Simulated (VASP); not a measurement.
# ZrPbO3 (P1) in VASP: single point with LDA

Aim: the single point of ZrPbO3 with LDA.

Program: VASP 6.6.1. These are calculated values, not measurements. Logs are shortened: lines on timing, memory, paths and dates and some standing lists are left out, and cuts for length are marked.

### 1 The cell of the first run

The typed cell holds 5 atoms: a = 4.109 Å, b = 4.109 Å, c = 4.109 Å, α = 90.00°, β = 90.00°, γ = 90.00°.

### 2 Single point, LDA (atom 1 moved 0.30 Å)

INCAR

```
SYSTEM = ZrPbO3
PREC = Accurate
ENCUT = 600
EDIFF = 1E-6
ISMEAR = 0
SIGMA = 0.05
LREAL = .False.
LASPH = .True.
NELM = 120
ALGO = Normal
ISIF = 2
LWAVE = .False.
LCHARG = .False.
NBANDS = 30
GGA_COMPAT = .False.
```

KPOINTS

```
Automatic mesh
0
Gamma
  6 6 6
  0 0 0
```

POSCAR

```
ZrPbO3
1.0
    4.1086562157      0.0000000000      0.0000000000
    0.0000000000      4.1086562157      0.0000000000
    0.0000000000      0.0000000000      4.1086562157
Zr Pb O
1 1 3
Direct
    0.0522891273     -0.0257158785      0.0040803917
    0.4869277182      0.5064289696      0.4989799021
    0.4869277182      0.0064289696     -0.0010200979
   -0.0130722818      0.0064289696      0.4989799021
   -0.0130722818      0.5064289696     -0.0010200979
```

Potentials or basis: VASP PAW LDA potentials, release 64 (Zr_sv, Pb_d, O).

The run is started by

```
cat potpaw_LDA.64/Zr_sv/POTCAR potpaw_LDA.64/Pb_d/POTCAR potpaw_LDA.64/O/POTCAR > POTCAR
mpirun -np 1 vasp_std > vasp.out
```

OUTCAR:

```text
SYSTEM = ZrPbO3
   PREC = Accurate
   ENCUT = 600
   EDIFF = 1E-6
   ISMEAR = 0
   LREAL = .False.
   LASPH = .True.
   NELM = 120
   ISIF = 2

 ion  position               nearest neighbor table
   1  0.052  0.974  0.004-   3 1.79   5 1.94   4 2.06   4 2.10   5 2.20   3 2.33   2 3.32   2 3.35
                             2 3.48   2 3.50   2 3.64   2 3.66   2 3.78   2 3.81
   2  0.487  0.506  0.499-   3 2.91   4 2.91   5 2.91   3 2.91   5 2.91   3 2.91   4 2.91   3 2.91
                             4 2.91   5 2.91   5 2.91   4 2.91   1 3.32   1 3.35   1 3.48   1 3.50
   3  0.487  0.006  0.999-   1 1.79   1 2.33   2 2.91   2 2.91   2 2.91   2 2.91
   4  0.987  0.006  0.499-   1 2.06   1 2.10   2 2.91   2 2.91   2 2.91   2 2.91
   5  0.987  0.506  0.999-   1 1.94   1 2.20   2 2.91   2 2.91   2 2.91   2 2.91

  LATTYP: Found a simple cubic cell.
 ALAT       =     4.1086562157

  Lattice vectors:

 A1 = (   4.1086562157,   0.0000000000,   0.0000000000)
 A2 = (   0.0000000000,   4.1086562157,   0.0000000000)
 A3 = (   0.0000000000,   0.0000000000,   4.1086562157)

Analysis of symmetry for initial positions (statically):
=====================================================================
 Subroutine PRICEL returns:
 Original cell was already a primitive cell.

 Routine SETGRP: Setting up the symmetry group for a
 simple cubic supercell.

 Subroutine GETGRP returns: Found  1 space group operations
 (whereof  1 operations were pure point group operations)
 out of a pool of 48 trial point group operations.

The static configuration has the point symmetry C_1 .

Analysis of symmetry for dynamics (positions and initial velocities):
=====================================================================
 Subroutine PRICEL returns:
 Original cell was already a primitive cell.

 Routine SETGRP: Setting up the symmetry group for a
 simple cubic supercell.

 Subroutine GETGRP returns: Found  1 space group operations
 (whereof  1 operations were pure point group operations)
 out of a pool of 48 trial point group operations.

The dynamic configuration has the point symmetry C_1 .

 Subroutine INISYM returns: Found  1 space group operations
 (whereof  1 operations are pure point group operations),
 and found     1 'primitive' translations

----------------------------------------------------------------------------------------

                                     Primitive cell

  volume of cell :      69.3585

  direct lattice vectors                    reciprocal lattice vectors
     4.108656216  0.000000000  0.000000000     0.243388580  0.000000000  0.000000000
     0.000000000  4.108656216  0.000000000     0.000000000  0.243388580  0.000000000
     0.000000000  0.000000000  4.108656216     0.000000000  0.000000000  0.243388580

  length of vectors
     4.108656216  4.108656216  4.108656216     0.243388580  0.243388580  0.243388580

  position of ions in fractional coordinates (direct lattice)
     0.052289127  0.974284121  0.004080392
     0.486927718  0.506428970  0.498979902
     0.486927718  0.006428970  0.998979902
     0.986927718  0.006428970  0.498979902
     0.986927718  0.506428970  0.998979902

  ion indices of the primitive-cell ions
   primitive index   ion index
                 1           1
                 2           2
                 3           3
                 4           4
                 5           5

----------------------------------------------------------------------------------------

 KPOINTS: Automatic mesh

Automatic generation of k-mesh.
 Grid dimensions read from file:
 generate k-points for:    6    6    6

 Generating k-lattice:

  Cartesian coordinates                     Fractional coordinates (reciprocal lattice)
     0.040564763  0.000000000  0.000000000     0.166666667  0.000000000  0.000000000
     0.000000000  0.040564763  0.000000000     0.000000000  0.166666667  0.000000000
     0.000000000  0.000000000  0.040564763     0.000000000  0.000000000  0.166666667

  Length of vectors
     0.040564763  0.040564763  0.040564763

  Shift w.r.t. Gamma in fractional coordinates (k-lattice)
     0.000000000  0.000000000  0.000000000

 Subroutine IBZKPT returns following result:
 ===========================================

 Found    112 irreducible k-points:

 Following reciprocal coordinates:
            Coordinates               Weight
  0.000000  0.000000  0.000000      1.000000
  0.166667  0.000000  0.000000      2.000000
  0.000000  0.166667  0.000000      2.000000
  0.000000  0.000000  0.166667      2.000000
  0.333333  0.000000  0.000000      2.000000
  0.000000  0.333333  0.000000      2.000000
[... 16 lines left out ...]
  0.000000 -0.333333  0.166667      2.000000
 -0.166667  0.000000  0.333333      2.000000
 [... further k-points ...]
   k-points           NKPTS =    112   k-points in BZ     NKDIM =    112   number of bands    NBANDS=     30
   number of dos      NEDOS =    301   number of ions     NIONS =      5
   total plane-waves  NPLWV =  46656
   dimension x,y,z NGX =    36 NGY =   36 NGZ =   36
   dimension x,y,z NGXF=    72 NGYF=   72 NGZF=   72
   ions per type =               1   1   3
   NGX,Y,Z   is equivalent  to a cutoff of  14.57, 14.57, 14.57 a.u.
   NGXF,Y,Z  is equivalent  to a cutoff of  29.13, 29.13, 29.13 a.u.
 SYSTEM =  ZrPbO3
   PREC   = accura    normal or accurate (medium, high low for compatibility)
   ISTART =      0    job   : 0-new  1-cont  2-samecut
   ICHARG =      2    charge: 1-file 2-atom 10-const
   ISPIN  =      1    spin polarized calculation?
   LNONCOLLINEAR =      F non collinear calculations
   LSORBIT =      F    spin-orbit coupling
   LASPH  =      T    aspherical Exc in radial PAW
   ENCUT  =  600.0 eV  44.10 Ry    6.64 a.u.   8.21  8.21  8.21*2*pi/ulx,y,z
   NELM   =    120;   NELMIN=  2; NELMDL= -5     # of ELM steps
   EDIFF  = 0.1E-05   stopping-criterion for ELM
   LREAL  =      F    real-space projection
   EDIFFG = 0.1E-04   stopping-criterion for IOM
   NSW    =      0    number of steps for IOM
   IBRION =     -1    ionic relax: 0-MD 1-quasi-New 2-CG
   NFREE  =      0    steps in history (QN), initial steepest desc. (CG)
   ISIF   =      2    stress and relaxation
   ISYM   =      2    0-nonsym 1-usesym 2-fastsym
   POTIM  = 0.5000    time-step for ionic-motion
   TEBEG  =    0.0;   TEEND  =   0.0 temperature during run
   PSTRESS=    0.0 pullay stress
   NELECT =      44.0000    total number of electrons
   NUPDOWN=      -1.0000    fix difference up-down
   EMIN   =  10.00;   EMAX   =-10.00  energy-range for DOS
   EFERMI =   0.00;   METHOD = LEGACY
   ISMEAR =     0;   SIGMA  =   0.05  broadening in eV -4-tet -1-fermi 0-gaus
   EFERMI_NEDOS =   21; number of points for ismear=-14 and -15
   IALGO  =     38    algorithm
   IMIX   =      4    mixing-type and parameters
     AMIX     =   0.40;   BMIX     =  1.00
     AMIX_MAG =   1.60;   BMIX_MAG =  1.00
  volume/ion in A,a.u.               =      13.87        93.61
  Fermi-wavevector in a.u.,A,eV,Ry     =   1.406671  2.658223 26.922171  1.978724
  Thomas-Fermi vector in A             =   2.529008
   LORBIT       =      0    0 simple, 1 ext, 2 COOP (PROOUT), +10 PAW based schemes
   GGA     = CA    functional components
   LHFCALC =     F    Hartree Fock is set to
   AEXX    =    0.0000 exact exchange contribution
   IVDW    =     0    specifies the selected vdW correction
   LEPSILON=     F    determine dielectric tensor
   LRPA    =     F    only Hartree local field effects (RPA)
 non-spin polarized calculation
 Gauss-broadening in eV      SIGMA  =   0.05
  energy-cutoff  :      600.00
  volume of cell :       69.36
 maximum number of plane-waves:      2360
 NGX is ok and might be reduce to    36
   NGX = 17   NGY = 17   NGZ = 17

 number of electron      44.0000000 magnetization

 Free energy of the ion-electron system (eV)
  ---------------------------------------------------
  ext. energy  EPLUGINS =         0.00000000
  ---------------------------------------------------
  free energy    TOTEN  =       -42.46801833 eV

  energy without entropy =      -42.46801833  energy(sigma->0) =      -42.46801833

 E-fermi :   5.8055     XC(G=0): -11.6014

 val. band max:        5.5950354140   @ k =   0.5000   0.0000   0.0000
 cond. band min:       7.6763273377   @ k =   0.0000   0.0000   0.5000
 fundamental gap:      2.0812919237
 Fermi energy:         5.8054687862

 k-point     1 :       0.0000    0.0000    0.0000
  band No.  band energies     occupation
      1     -40.5919      2.00000
      2     -19.5882      2.00000
      3     -19.0728      2.00000
      4     -18.9661      2.00000
      5     -11.0439      2.00000
      6     -10.6520      2.00000
[... 22 lines left out ...]
     29      13.5182      0.00000
     30      14.2727      0.00000

 k-point     2 :       0.1667    0.0000    0.0000
  band No.  band energies     occupation
      1     -40.5907      2.00000
      2     -19.6639      2.00000
      3     -19.0726      2.00000
      4     -18.9639      2.00000
      5     -10.9069      2.00000
      6     -10.6012      2.00000
[... 22 lines left out ...]
     29      13.6626      0.00000
     30      15.1414      0.00000

 k-point     3 :       0.0000    0.1667    0.0000
  band No.  band energies     occupation
      1     -40.5907      2.00000
      2     -19.5889      2.00000
      3     -19.1529      2.00000
      4     -18.9642      2.00000
      5     -10.9138      2.00000
      6     -10.5750      2.00000
[... 22 lines left out ...]
     29      14.0045      0.00000
     30      14.7782      0.00000

 k-point     4 :       0.0000    0.0000    0.1667
  band No.  band energies     occupation
      1     -40.5907      2.00000
      2     -19.5859      2.00000
      3     -19.0748      2.00000
      4     -19.0465      2.00000
      5     -10.9250      2.00000
      6     -10.5560      2.00000
[... 616 lines left out ...]
     29      14.5491      0.00000
     30      15.7505      0.00000

 k-point    23 :       0.0000   -0.3333    0.1667
  band No.  band energies     occupation
      1     -40.5871      2.00000
      2     -19.5924      2.00000
      3     -19.2970      2.00000
      4     -19.0433      2.00000
      5     -10.6885      2.00000
      6     -10.3560      2.00000
[... 22 lines left out ...]
     29      14.5055      0.00000
     30      15.8817      0.00000

 k-point    24 :      -0.1667    0.0000    0.3333
  band No.  band energies     occupation
      1     -40.5871      2.00000
      2     -19.6556      2.00000
      3     -19.2089      2.00000
      4     -19.0645      2.00000
      5     -10.7140      2.00000
      6     -10.3293      2.00000
[... 22 lines left out ...]
     29      14.6048      0.00000
     30      15.6854      0.00000

 [... further k-points ...]

------------------------ aborting loop because EDIFF is reached ----------------------------------------

  FORCE on cell =-STRESS in cart. coord.  units (eV):
  Direction    XX          YY          ZZ          XY          YZ          ZX
  --------------------------------------------------------------------------------------
  -------------------------------------------------------------------------------------
  Total        6.7119755      1.5029231     -0.0078039      0.6789915      0.0349824     -0.0998403
  in kB      155.0463457     34.7174596     -0.1802687     15.6846753      0.8080930     -2.3063070
  external PRESSURE =      63.1945122 kB  Pullay stress =       0.0000000 kB

 VOLUME and BASIS-vectors are now :
 -----------------------------------------------------------------------------
  energy-cutoff  :      600.00
  volume of cell :       69.36
      direct lattice vectors                 reciprocal lattice vectors
     4.108656216  0.000000000  0.000000000     0.243388580  0.000000000  0.000000000
     0.000000000  4.108656216  0.000000000     0.000000000  0.243388580  0.000000000
     0.000000000  0.000000000  4.108656216     0.000000000  0.000000000  0.243388580

 POSITION                                       TOTAL-FORCE (eV/Angst)
 -----------------------------------------------------------------------------------
      0.21484      4.00300      0.01676        -5.673273      1.707536     -0.219275
      2.00062      2.08074      2.05014         0.694287     -0.365095      0.059204
      2.00062      0.02641      4.10446         4.939852      0.266945     -0.047345
      4.05495      0.02641      2.05014         0.059809      0.043675      0.225530
      4.05495      2.08074      4.10446        -0.020676     -1.653060     -0.018114
 -----------------------------------------------------------------------------------
    total drift:                                0.000170      0.000215     -0.000009

  FREE ENERGIE OF THE ION-ELECTRON SYSTEM (eV)
  ---------------------------------------------------
  free  energy   TOTEN  =       -42.4680183347 eV

  energy  without entropy=      -42.4680183347  energy(sigma->0) =      -42.46801833
```

Wall time 5.7 min (1 thread of Oxide Virtual Turin-like, shared host); peak memory 0.35 GiB.

What came out:

- Free energy: -42.4680 eV
- Pressure: 6.3 GPa
- Largest force: 5.929 eV/Å
- Band gap on the k mesh: 2.08 eV (least direct gap 2.20 eV)

Forces on the atoms (eV/Å):
```
Zr  -5.673  1.708 -0.219
Pb   0.694 -0.365  0.059
O    4.940  0.267 -0.047
O    0.060  0.044  0.226
O   -0.021 -1.653 -0.018
```

Levels at points of the mesh, in eV from the valence-band top:
```tsv
k point	band 20	band 21	band 22	band 23	band 24	band 25
(0.00, 0.00, 0.00)	-0.90	-0.83	-0.58	4.03	4.84	5.05
(0.50, 0.00, 0.00)	-0.63	-0.48	0.00	2.20	4.09	5.06
(0.00, 0.50, 0.00)	-1.06	-0.67	-0.16	2.11	4.79	4.95
(0.00, 0.00, 0.50)	-1.16	-0.68	-0.25	2.08	4.78	5.11
(0.50, 0.50, 0.00)	-1.75	-0.69	-0.38	3.81	4.22	4.38
(0.00, 0.50, 0.50)	-1.57	-0.64	-0.08	3.94	4.11	4.15
(0.50, 0.00, 0.50)	-1.77	-0.67	-0.29	3.81	4.22	4.32
(0.50, 0.50, 0.50)	-0.45	-0.38	-0.11	5.48	5.53	5.71
```

Caveat: the cell differs from its parent crystal (atom 1 moved 0.30 Å); the stress differs along the axes, from -0 to 16 GPa; spin-orbit coupling is left out, which moves the levels of the heavy elements; forces of over 1 eV/Å act on the atoms, so gaps and moduli don't describe the material at rest. A k mesh can miss the band edges.
